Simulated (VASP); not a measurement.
# SnAs (Fm-3m) in VASP: a series of runs

The runs below take SnAs through single point, relaxation of cell and atoms, with PBEsol.

All numbers are computed with VASP 6.6.1; they aren't measurements. Logs are shortened: lines on timing, memory, paths and dates and some standing lists are left out, and cuts for length are marked.

## Step 1: The cell of the first run

Symmetry: Fm-3m, No. 225, cubic system. The conventional cell has a = 5.715 Å, b = 5.715 Å, c = 5.715 Å, α = 90.00°, β = 90.00°, γ = 90.00°. Sn (site symmetry m-3m) has 6 As at 2.86 Å as nearest neighbours. As (site symmetry m-3m) is surrounded by 6 Sn at 2.86 Å.

## Step 2: Single point, PBEsol (cell and atoms relaxed by PAW)

Input file INCAR:

```
SYSTEM = SnAs
PREC = Accurate ; ENCUT = 520
EDIFF = 1E-6 ; ISMEAR = -1
SIGMA = 0.1 ; LREAL = .False.
LASPH = .True. ; NELM = 100
ALGO = Normal ; ISIF = 2
LWAVE = .False. ; LCHARG = .False.
GGA = PS ; NBANDS = 16
```

Input file KPOINTS:

```
regular mesh
0
Gamma
  14 14 14
  0 0 0
```

Input file POSCAR:

```
SnAs
1.0
    0.0000000000      2.8573186478      2.8573186478
    2.8573186478      0.0000000000      2.8573186478
    2.8573186478      2.8573186478      0.0000000000
Sn As
1 1
Direct
    0.0000000000      0.0000000000      0.0000000000
    0.5000000000      0.5000000000      0.5000000000
```

Potentials or basis: VASP PAW PBE potentials, release 64 (Sn_d, As).

Run with:

```sh
cat potpaw_PBE.64/Sn_d/POTCAR potpaw_PBE.64/As/POTCAR > POTCAR
mpirun -np 1 vasp_std > vasp.out
```

OUTCAR:

```text
SYSTEM = SnAs
   PREC = Accurate
   ENCUT = 520
   EDIFF = 1E-6
   ISMEAR = -1
   LREAL = .False.
   LASPH = .True.
   NELM = 100
   ISIF = 2
   GGA = PS

 ion  position               nearest neighbor table
   1  0.000  0.000  0.000-   2 2.86   2 2.86   2 2.86   2 2.86   2 2.86   2 2.86
   2  0.500  0.500  0.500-   1 2.86   1 2.86   1 2.86   1 2.86   1 2.86   1 2.86

  LATTYP: Found a face centered cubic cell.
 ALAT       =     5.7146372956

  Lattice vectors:

 A1 = (   0.0000000000,   2.8573186478,   2.8573186478)
 A2 = (   2.8573186478,   0.0000000000,   2.8573186478)
 A3 = (   2.8573186478,   2.8573186478,   0.0000000000)

Analysis of symmetry for initial positions (statically):
=====================================================================
 Subroutine PRICEL returns:
 Original cell was already a primitive cell.

 Routine SETGRP: Setting up the symmetry group for a
 face centered cubic supercell.

 Subroutine GETGRP returns: Found 48 space group operations
 (whereof 48 operations were pure point group operations)
 out of a pool of 48 trial point group operations.

The static configuration has the point symmetry O_h .

Analysis of symmetry for dynamics (positions and initial velocities):
=====================================================================
 Subroutine PRICEL returns:
 Original cell was already a primitive cell.

 Routine SETGRP: Setting up the symmetry group for a
 face centered cubic supercell.

 Subroutine GETGRP returns: Found 48 space group operations
 (whereof 48 operations were pure point group operations)
 out of a pool of 48 trial point group operations.

The dynamic configuration has the point symmetry O_h .

 Subroutine INISYM returns: Found 48 space group operations
 (whereof 48 operations are pure point group operations),
 and found     1 'primitive' translations

----------------------------------------------------------------------------------------

                                     Primitive cell

  volume of cell :      46.6558

  direct lattice vectors                    reciprocal lattice vectors
     0.000000000  2.857318648  2.857318648    -0.174989233  0.174989233  0.174989233
     2.857318648  0.000000000  2.857318648     0.174989233 -0.174989233  0.174989233
     2.857318648  2.857318648  0.000000000     0.174989233  0.174989233 -0.174989233

  length of vectors
     4.040858784  4.040858784  4.040858784     0.303090243  0.303090243  0.303090243

  position of ions in fractional coordinates (direct lattice)
     0.000000000  0.000000000  0.000000000
     0.500000000  0.500000000  0.500000000

  ion indices of the primitive-cell ions
   primitive index   ion index
                 1           1
                 2           2

----------------------------------------------------------------------------------------

 KPOINTS: regular mesh

Automatic generation of k-mesh.
 Grid dimensions read from file:
 generate k-points for:   14   14   14

 Generating k-lattice:

  Cartesian coordinates                     Fractional coordinates (reciprocal lattice)
    -0.012499231  0.012499231  0.012499231     0.071428571  0.000000000  0.000000000
     0.012499231 -0.012499231  0.012499231     0.000000000  0.071428571  0.000000000
     0.012499231  0.012499231 -0.012499231     0.000000000  0.000000000  0.071428571

  Length of vectors
     0.021649303  0.021649303  0.021649303

  Shift w.r.t. Gamma in fractional coordinates (k-lattice)
     0.000000000  0.000000000  0.000000000

 Subroutine IBZKPT returns following result:
 ===========================================

 Found    104 irreducible k-points:

 Following reciprocal coordinates:
            Coordinates               Weight
  0.000000  0.000000  0.000000      1.000000
  0.071429  0.000000  0.000000      8.000000
  0.142857  0.000000  0.000000      8.000000
  0.214286  0.000000  0.000000      8.000000
  0.285714  0.000000  0.000000      8.000000
  0.357143  0.000000  0.000000      8.000000
[... 16 lines left out ...]
  0.214286  0.142857  0.000000     24.000000
  0.285714  0.142857  0.000000     24.000000
 [... further k-points ...]
   k-points           NKPTS =    104   k-points in BZ     NKDIM =    104   number of bands    NBANDS=     16
   number of dos      NEDOS =    301   number of ions     NIONS =      2
   total plane-waves  NPLWV =  27000
   dimension x,y,z NGX =    30 NGY =   30 NGZ =   30
   dimension x,y,z NGXF=    60 NGYF=   60 NGZF=   60
   ions per type =               1   1
   NGX,Y,Z   is equivalent  to a cutoff of  12.34, 12.34, 12.34 a.u.
   NGXF,Y,Z  is equivalent  to a cutoff of  24.68, 24.68, 24.68 a.u.
 SYSTEM =  SnAs
   PREC   = accura    normal or accurate (medium, high low for compatibility)
   ISTART =      0    job   : 0-new  1-cont  2-samecut
   ICHARG =      2    charge: 1-file 2-atom 10-const
   ISPIN  =      1    spin polarized calculation?
   LNONCOLLINEAR =      F non collinear calculations
   LSORBIT =      F    spin-orbit coupling
   LASPH  =      T    aspherical Exc in radial PAW
   ENCUT  =  520.0 eV  38.22 Ry    6.18 a.u.   7.51  7.51  7.51*2*pi/ulx,y,z
   NELM   =    100;   NELMIN=  2; NELMDL= -5     # of ELM steps
   EDIFF  = 0.1E-05   stopping-criterion for ELM
   LREAL  =      F    real-space projection
   EDIFFG = 0.1E-04   stopping-criterion for IOM
   NSW    =      0    number of steps for IOM
   IBRION =     -1    ionic relax: 0-MD 1-quasi-New 2-CG
   NFREE  =      0    steps in history (QN), initial steepest desc. (CG)
   ISIF   =      2    stress and relaxation
   ISYM   =      2    0-nonsym 1-usesym 2-fastsym
   POTIM  = 0.5000    time-step for ionic-motion
   TEBEG  =    0.0;   TEEND  =   0.0 temperature during run
   PSTRESS=    0.0 pullay stress
   NELECT =      19.0000    total number of electrons
   NUPDOWN=      -1.0000    fix difference up-down
   EMIN   =  10.00;   EMAX   =-10.00  energy-range for DOS
   EFERMI =   0.00;   METHOD = LEGACY
   ISMEAR =    -1;   SIGMA  =   0.10  broadening in eV -4-tet -1-fermi 0-gaus
   EFERMI_NEDOS =   21; number of points for ismear=-14 and -15
   IALGO  =     38    algorithm
   IMIX   =      4    mixing-type and parameters
     AMIX     =   0.40;   BMIX     =  1.00
     AMIX_MAG =   1.60;   BMIX_MAG =  1.00
  volume/ion in A,a.u.               =      23.33       157.42
  Fermi-wavevector in a.u.,A,eV,Ry     =   1.213456  2.293099 20.034244  1.472475
  Thomas-Fermi vector in A             =   2.348907
   LORBIT       =      0    0 simple, 1 ext, 2 COOP (PROOUT), +10 PAW based schemes
   GGA     = PS    functional components
   LHFCALC =     F    Hartree Fock is set to
   AEXX    =    0.0000 exact exchange contribution
   IVDW    =     0    specifies the selected vdW correction
   LEPSILON=     F    determine dielectric tensor
   LRPA    =     F    only Hartree local field effects (RPA)
 non-spin polarized calculation
  energy-cutoff  :      520.00
  volume of cell :       46.66
 maximum number of plane-waves:      1283
   NGX = 15   NGY = 15   NGZ = 15

 number of electron      18.9999990 magnetization

 Free energy of the ion-electron system (eV)
  ---------------------------------------------------
  ext. energy  EPLUGINS =         0.00000000
  ---------------------------------------------------
  free energy    TOTEN  =        -9.55595775 eV

  energy without entropy =       -9.53701925  energy(sigma->0) =       -9.54648850

 E-fermi :   6.9280     XC(G=0): -10.4849

 val. band max:        6.8991028810   @ k =  -0.0714   0.0714   0.0000
 cond. band min:       6.9759284062   @ k =  -0.4286   0.1429   0.0000
 fundamental gap:      0.0768255251
 Fermi energy:         6.9280250747

 k-point     1 :       0.0000    0.0000    0.0000
  band No.  band energies     occupation
      1     -14.4820      2.00000
      2     -14.4820      2.00000
      3     -14.4706      2.00000
      4     -14.4706      2.00000
      5     -14.4706      2.00000
      6      -6.2574      2.00000
[... 8 lines left out ...]
     15      12.9672      0.00000
     16      12.9672      0.00000

 k-point     2 :       0.0714    0.0000    0.0000
  band No.  band energies     occupation
      1     -14.4825      2.00000
      2     -14.4825      2.00000
      3     -14.4705      2.00000
      4     -14.4697      2.00000
      5     -14.4697      2.00000
      6      -6.1958      2.00000
[... 8 lines left out ...]
     15      13.1337      0.00000
     16      13.1337      0.00000

 k-point     3 :       0.1429    0.0000    0.0000
  band No.  band energies     occupation
      1     -14.4843      2.00000
      2     -14.4843      2.00000
      3     -14.4700      2.00000
      4     -14.4669      2.00000
      5     -14.4669      2.00000
      6      -6.0124      2.00000
[... 8 lines left out ...]
     15      13.5286      0.00000
     16      13.5286      0.00000

 k-point     4 :       0.2143    0.0000    0.0000
  band No.  band energies     occupation
      1     -14.4872      2.00000
      2     -14.4872      2.00000
      3     -14.4693      2.00000
      4     -14.4623      2.00000
      5     -14.4623      2.00000
      6      -5.7128      2.00000
[... 8 lines left out ...]
     15      14.1408      0.00000
     16      14.1408      0.00000
[... 324 lines left out ...]
 k-point    22 :       0.1429    0.1429    0.0000
  band No.  band energies     occupation
      1     -14.4898      2.00000
      2     -14.4793      2.00000
      3     -14.4732      2.00000
      4     -14.4645      2.00000
      5     -14.4645      2.00000
      6      -5.9302      2.00000
[... 8 lines left out ...]
     15      14.5746      0.00000
     16      14.5746      0.00000

 k-point    23 :       0.2143    0.1429    0.0000
  band No.  band energies     occupation
      1     -14.4938      2.00000
      2     -14.4792      2.00000
      3     -14.4737      2.00000
      4     -14.4614      2.00000
      5     -14.4606      2.00000
      6      -5.7092      2.00000
[... 8 lines left out ...]
     15      15.0722      0.00000
     16      15.1692      0.00000

 k-point    24 :       0.2857    0.1429    0.0000
  band No.  band energies     occupation
      1     -14.4977      2.00000
      2     -14.4812      2.00000
      3     -14.4729      2.00000
      4     -14.4581      2.00000
      5     -14.4554      2.00000
      6      -5.3777      2.00000
[... 8 lines left out ...]
     15      15.5988      0.00000
     16      15.8990      0.00000

 [... further k-points ...]
[... 5 lines left out ...]
  --------------------------------------------------------------------------------------
  -------------------------------------------------------------------------------------
  Total        0.0132249      0.0132249      0.0132249     -0.0000000     -0.0000000      0.0000000
  in kB        0.4541485      0.4541485      0.4541485     -0.0000000     -0.0000000      0.0000000
  external PRESSURE =       0.4541485 kB  Pullay stress =       0.0000000 kB

 VOLUME and BASIS-vectors are now :
 -----------------------------------------------------------------------------
  energy-cutoff  :      520.00
  volume of cell :       46.66
      direct lattice vectors                 reciprocal lattice vectors
     0.000000000  2.857318648  2.857318648    -0.174989233  0.174989233  0.174989233
     2.857318648  0.000000000  2.857318648     0.174989233 -0.174989233  0.174989233
     2.857318648  2.857318648  0.000000000     0.174989233  0.174989233 -0.174989233

 POSITION                                       TOTAL-FORCE (eV/Angst)
 -----------------------------------------------------------------------------------
      0.00000      0.00000      0.00000        -0.000000      0.000000      0.000000
      2.85732      2.85732      2.85732         0.000000     -0.000000     -0.000000
 -----------------------------------------------------------------------------------
    total drift:                               -0.000000      0.000000      0.000000

  FREE ENERGIE OF THE ION-ELECTRON SYSTEM (eV)
  ---------------------------------------------------
  free  energy   TOTEN  =        -9.5559577472 eV

  energy  without entropy=       -9.5370192470  energy(sigma->0) =       -9.54648850
```

Run time: 32 s. Hardware: 1 thread of Intel Xeon 6975P-C (Granite Rapids), shared host; peak memory 0.22 GiB.

Results:

| Property | Result |
| --- | --- |
| Free energy | -9.5560 eV |
| Pressure | 0.0 GPa |
| Band gap on the k mesh | none (metal or under the smearing width) |

Caveat: the PAW data sets were made with another functional, which shifts forces and pressure a little.

## Step 3: Relaxation of cell and atoms, PBEsol (cell and atoms relaxed by PAW)

Input file INCAR:

```
SYSTEM = SnAs
PREC = Accurate
ENCUT = 600
EDIFF = 1E-6
ISMEAR = -1
SIGMA = 0.1
LREAL = .False.
LASPH = .True.
NELM = 100
ALGO = Normal
ISIF = 3
LWAVE = .False.
LCHARG = .False.
GGA = PS
IBRION = 2
NSW = 100
EDIFFG = -0.002
```

Input file KPOINTS:

```
Automatic mesh
0
Gamma
  14 14 14
  0 0 0
```

Input file POSCAR:

```
SnAs
1.0
    0.0000000000      2.8405000000      2.8405000000
    2.8405000000      0.0000000000      2.8405000000
    2.8405000000      2.8405000000      0.0000000000
Sn As
1 1
Direct
    0.0000000000      0.0000000000      0.0000000000
    0.5000000000      0.5000000000      0.5000000000
```

Potentials or basis: VASP PAW PBE potentials, release 64 (Sn_d, As).

Run with:

```sh
cat potpaw_PBE.64/Sn_d/POTCAR potpaw_PBE.64/As/POTCAR > POTCAR
mpirun -np 1 vasp_std > vasp.out
```

OUTCAR:

```text
SYSTEM = SnAs
   PREC = Accurate
   ENCUT = 600
   EDIFF = 1E-6
   ISMEAR = -1
   LREAL = .False.
   LASPH = .True.
   NELM = 100
   ISIF = 3
   GGA = PS
   IBRION = 2
   NSW = 100
   EDIFFG = -0.002

 ion  position               nearest neighbor table
   1  0.000  0.000  0.000-   2 2.84   2 2.84   2 2.84   2 2.84   2 2.84   2 2.84
   2  0.500  0.500  0.500-   1 2.84   1 2.84   1 2.84   1 2.84   1 2.84   1 2.84

  LATTYP: Found a face centered cubic cell.
 ALAT       =     5.6810000000

  Lattice vectors:

 A1 = (   0.0000000000,   2.8405000000,   2.8405000000)
 A2 = (   2.8405000000,   0.0000000000,   2.8405000000)
 A3 = (   2.8405000000,   2.8405000000,   0.0000000000)

Analysis of symmetry for initial positions (statically):
=====================================================================
 Subroutine PRICEL returns:
 Original cell was already a primitive cell.
[... 370 lines left out ...]

 k-point     1 :       0.0000    0.0000    0.0000
  band No.  band energies     occupation
      1     -14.4951      2.00000
      2     -14.4951      2.00000
      3     -14.4838      2.00000
      4     -14.4838      2.00000
      5     -14.4838      2.00000
      6      -6.2623      2.00000
      7       4.3002      2.00000
      8       5.8630      1.99994
      9       5.8630      1.99994
     10       5.8630      1.99994
     11      12.4370      0.00000
     12      12.4370      0.00000
     13      12.4370      0.00000
[... 354 lines left out ...]
  band No.  band energies     occupation
      1     -14.5108      2.00000
      2     -14.4943      2.00000
      3     -14.4860      2.00000
      4     -14.4713      2.00000
      5     -14.4686      2.00000
      6      -5.3839      2.00000
      7       1.2260      2.00000
      8       5.0142      2.00000
      9       5.2400      2.00000
     10       7.1167      0.23030
     11       9.6646      0.00000
     12      11.4003      0.00000
     13      11.6173      0.00000

 [... further k-points ...]
[... 5 lines left out ...]
  --------------------------------------------------------------------------------------
  -------------------------------------------------------------------------------------
  Total       -0.0036328     -0.0036328     -0.0036328      0.0000000      0.0000000     -0.0000000
  in kB       -0.1246034     -0.1246034     -0.1246034      0.0000000      0.0000000     -0.0000000
  external PRESSURE =      -0.1246034 kB  Pullay stress =       0.0000000 kB
[... 17 lines left out ...]
  FREE ENERGIE OF THE ION-ELECTRON SYSTEM (eV)
  ---------------------------------------------------
  free  energy   TOTEN  =        -9.5562081630 eV

  energy  without entropy=       -9.5372306688  energy(sigma->0) =       -9.54671942

 reached required accuracy - stopping structural energy minimisation
```

OSZICAR:

```text
N       E                     dE             d eps       ncg     rms          rms(c)
DAV:   1     0.119191556274E+03    0.11919E+03   -0.10111E+04  2724   0.200E+03
DAV:   2     0.117233906522E+00   -0.11907E+03   -0.11659E+03  2824   0.411E+02
DAV:   3    -0.944042098311E+01   -0.95577E+01   -0.93150E+01  3464   0.101E+02
DAV:   4    -0.965783654382E+01   -0.21742E+00   -0.21705E+00  3073   0.165E+01
[... 83 lines left out ...]
DAV:   1    -0.955620865172E+01    0.58306E-06   -0.97398E-06  2249   0.577E-02    0.373E-03
DAV:   2    -0.955620824011E+01    0.41161E-06   -0.76964E-07  1382   0.181E-02
  17 F= -.95562082E+01 E0= -.95467187E+01  d E =-.466779E-06
       N       E                     dE             d eps       ncg     rms          rms(c)
DAV:   1    -0.955620846245E+01    0.18927E-06   -0.57646E-06  2199   0.460E-02    0.330E-03
DAV:   2    -0.955620816300E+01    0.29945E-06   -0.49660E-07  1377   0.148E-02
  18 F= -.95562082E+01 E0= -.95467194E+01  d E =-.389668E-06
```

CONTCAR:

```text
SnAs
   1.00000000000000
     0.0000000000000000    2.8584593861325085    2.8584593861325085
     2.8584593861325085    0.0000000000000000    2.8584593861325085
     2.8584593861325085    2.8584593861325085    0.0000000000000000
  Sn              As
     1     1
Direct
     0.0000000000000000    0.0000000000000000    0.0000000000000000
     0.5000000000000000    0.5000000000000000    0.5000000000000000

  0.00000000E+00  0.00000000E+00  0.00000000E+00
  0.00000000E+00  0.00000000E+00  0.00000000E+00
```

Run time: 2 min. Hardware: 1 thread of Intel Xeon 6975P-C (Granite Rapids), shared host; peak memory 0.24 GiB.

Results:

```
Free energy                            : -9.5562 eV
Relaxed volume                         : 23.36 Å³/atom
Relaxed cell                           : a = 4.042 Å, b = 4.042 Å, c = 4.042 Å, α = 60.00°, β = 60.00°, γ = 60.00°
Space group after relaxing (to 0.05 Å) : Fm-3m (No. 225)
Energy gained by relaxing              : 1.9 meV/atom
Ionic steps                            : 18
Pressure after relaxing                : 0.0 GPa
Band gap on the k mesh                 : none (metal or under the smearing width)
```

The path:
| step | energy change (eV) | largest force (eV/Å) | pressure (GPa) | volume (Å³) |
| --- | --- | --- | --- | --- |
| 1 | 0.0000 | 0.0000 | 1.43 | 45.84 |
| 2 | -0.0027 | 0.0000 | -0.73 | 47.21 |
| 3 | -0.0039 | 0.0000 | -0.02 | 46.72 |
| 4 | -0.0039 | 0.0000 | 0.03 | 46.70 |
| 5 | -0.0039 | 0.0000 | 0.03 | 46.70 |
| 6 | -0.0039 | 0.0000 | 0.04 | 46.70 |
| 7 | -0.0039 | 0.0000 | 0.02 | 46.70 |
| 8 | -0.0039 | 0.0000 | 0.02 | 46.70 |
| 9 | -0.0039 | 0.0000 | 0.02 | 46.70 |
| 10 | -0.0039 | 0.0000 | 0.02 | 46.70 |
| 11 | -0.0039 | 0.0000 | 0.02 | 46.70 |
| 12 | -0.0039 | 0.0000 | 0.02 | 46.70 |
| 13 | -0.0039 | 0.0000 | 0.02 | 46.70 |
| 14 | -0.0039 | 0.0000 | 0.03 | 46.71 |
| 15 | -0.0039 | 0.0000 | 0.04 | 46.71 |
| 16 | -0.0039 | 0.0000 | -0.02 | 46.72 |
| 17 | -0.0039 | 0.0000 | -0.02 | 46.71 |
| 18 | -0.0039 | 0.0000 | -0.01 | 46.71 |

Final structure:
```
Sn As
1.0
     0.00000    2.85846    2.85846
     2.85846    0.00000    2.85846
     2.85846    2.85846    0.00000
Sn As
1 1
Direct
  0.00000 0.00000 0.00000
  0.50000 0.50000 0.50000
```

Levels at points of the mesh, in eV from the Fermi level:
| k point | band 8 | band 9 | band 10 | band 11 | band 12 | band 13 |
| --- | --- | --- | --- | --- | --- | --- |
| (0.00, 0.00, 0.00) | -1.05 | -1.05 | -1.05 | 5.52 | 5.52 | 5.52 |
| (0.50, 0.00, 0.00) | -0.57 | -0.57 | 0.88 | 1.39 | 1.39 | 2.43 |
| (0.50, 0.50, 0.00) | -5.51 | -3.28 | -3.28 | 2.71 | 7.59 | 7.59 |

Caveat: the PAW data sets were made with another functional, which shifts forces and pressure a little. Zero-point motion and thermal expansion aren't in these numbers.
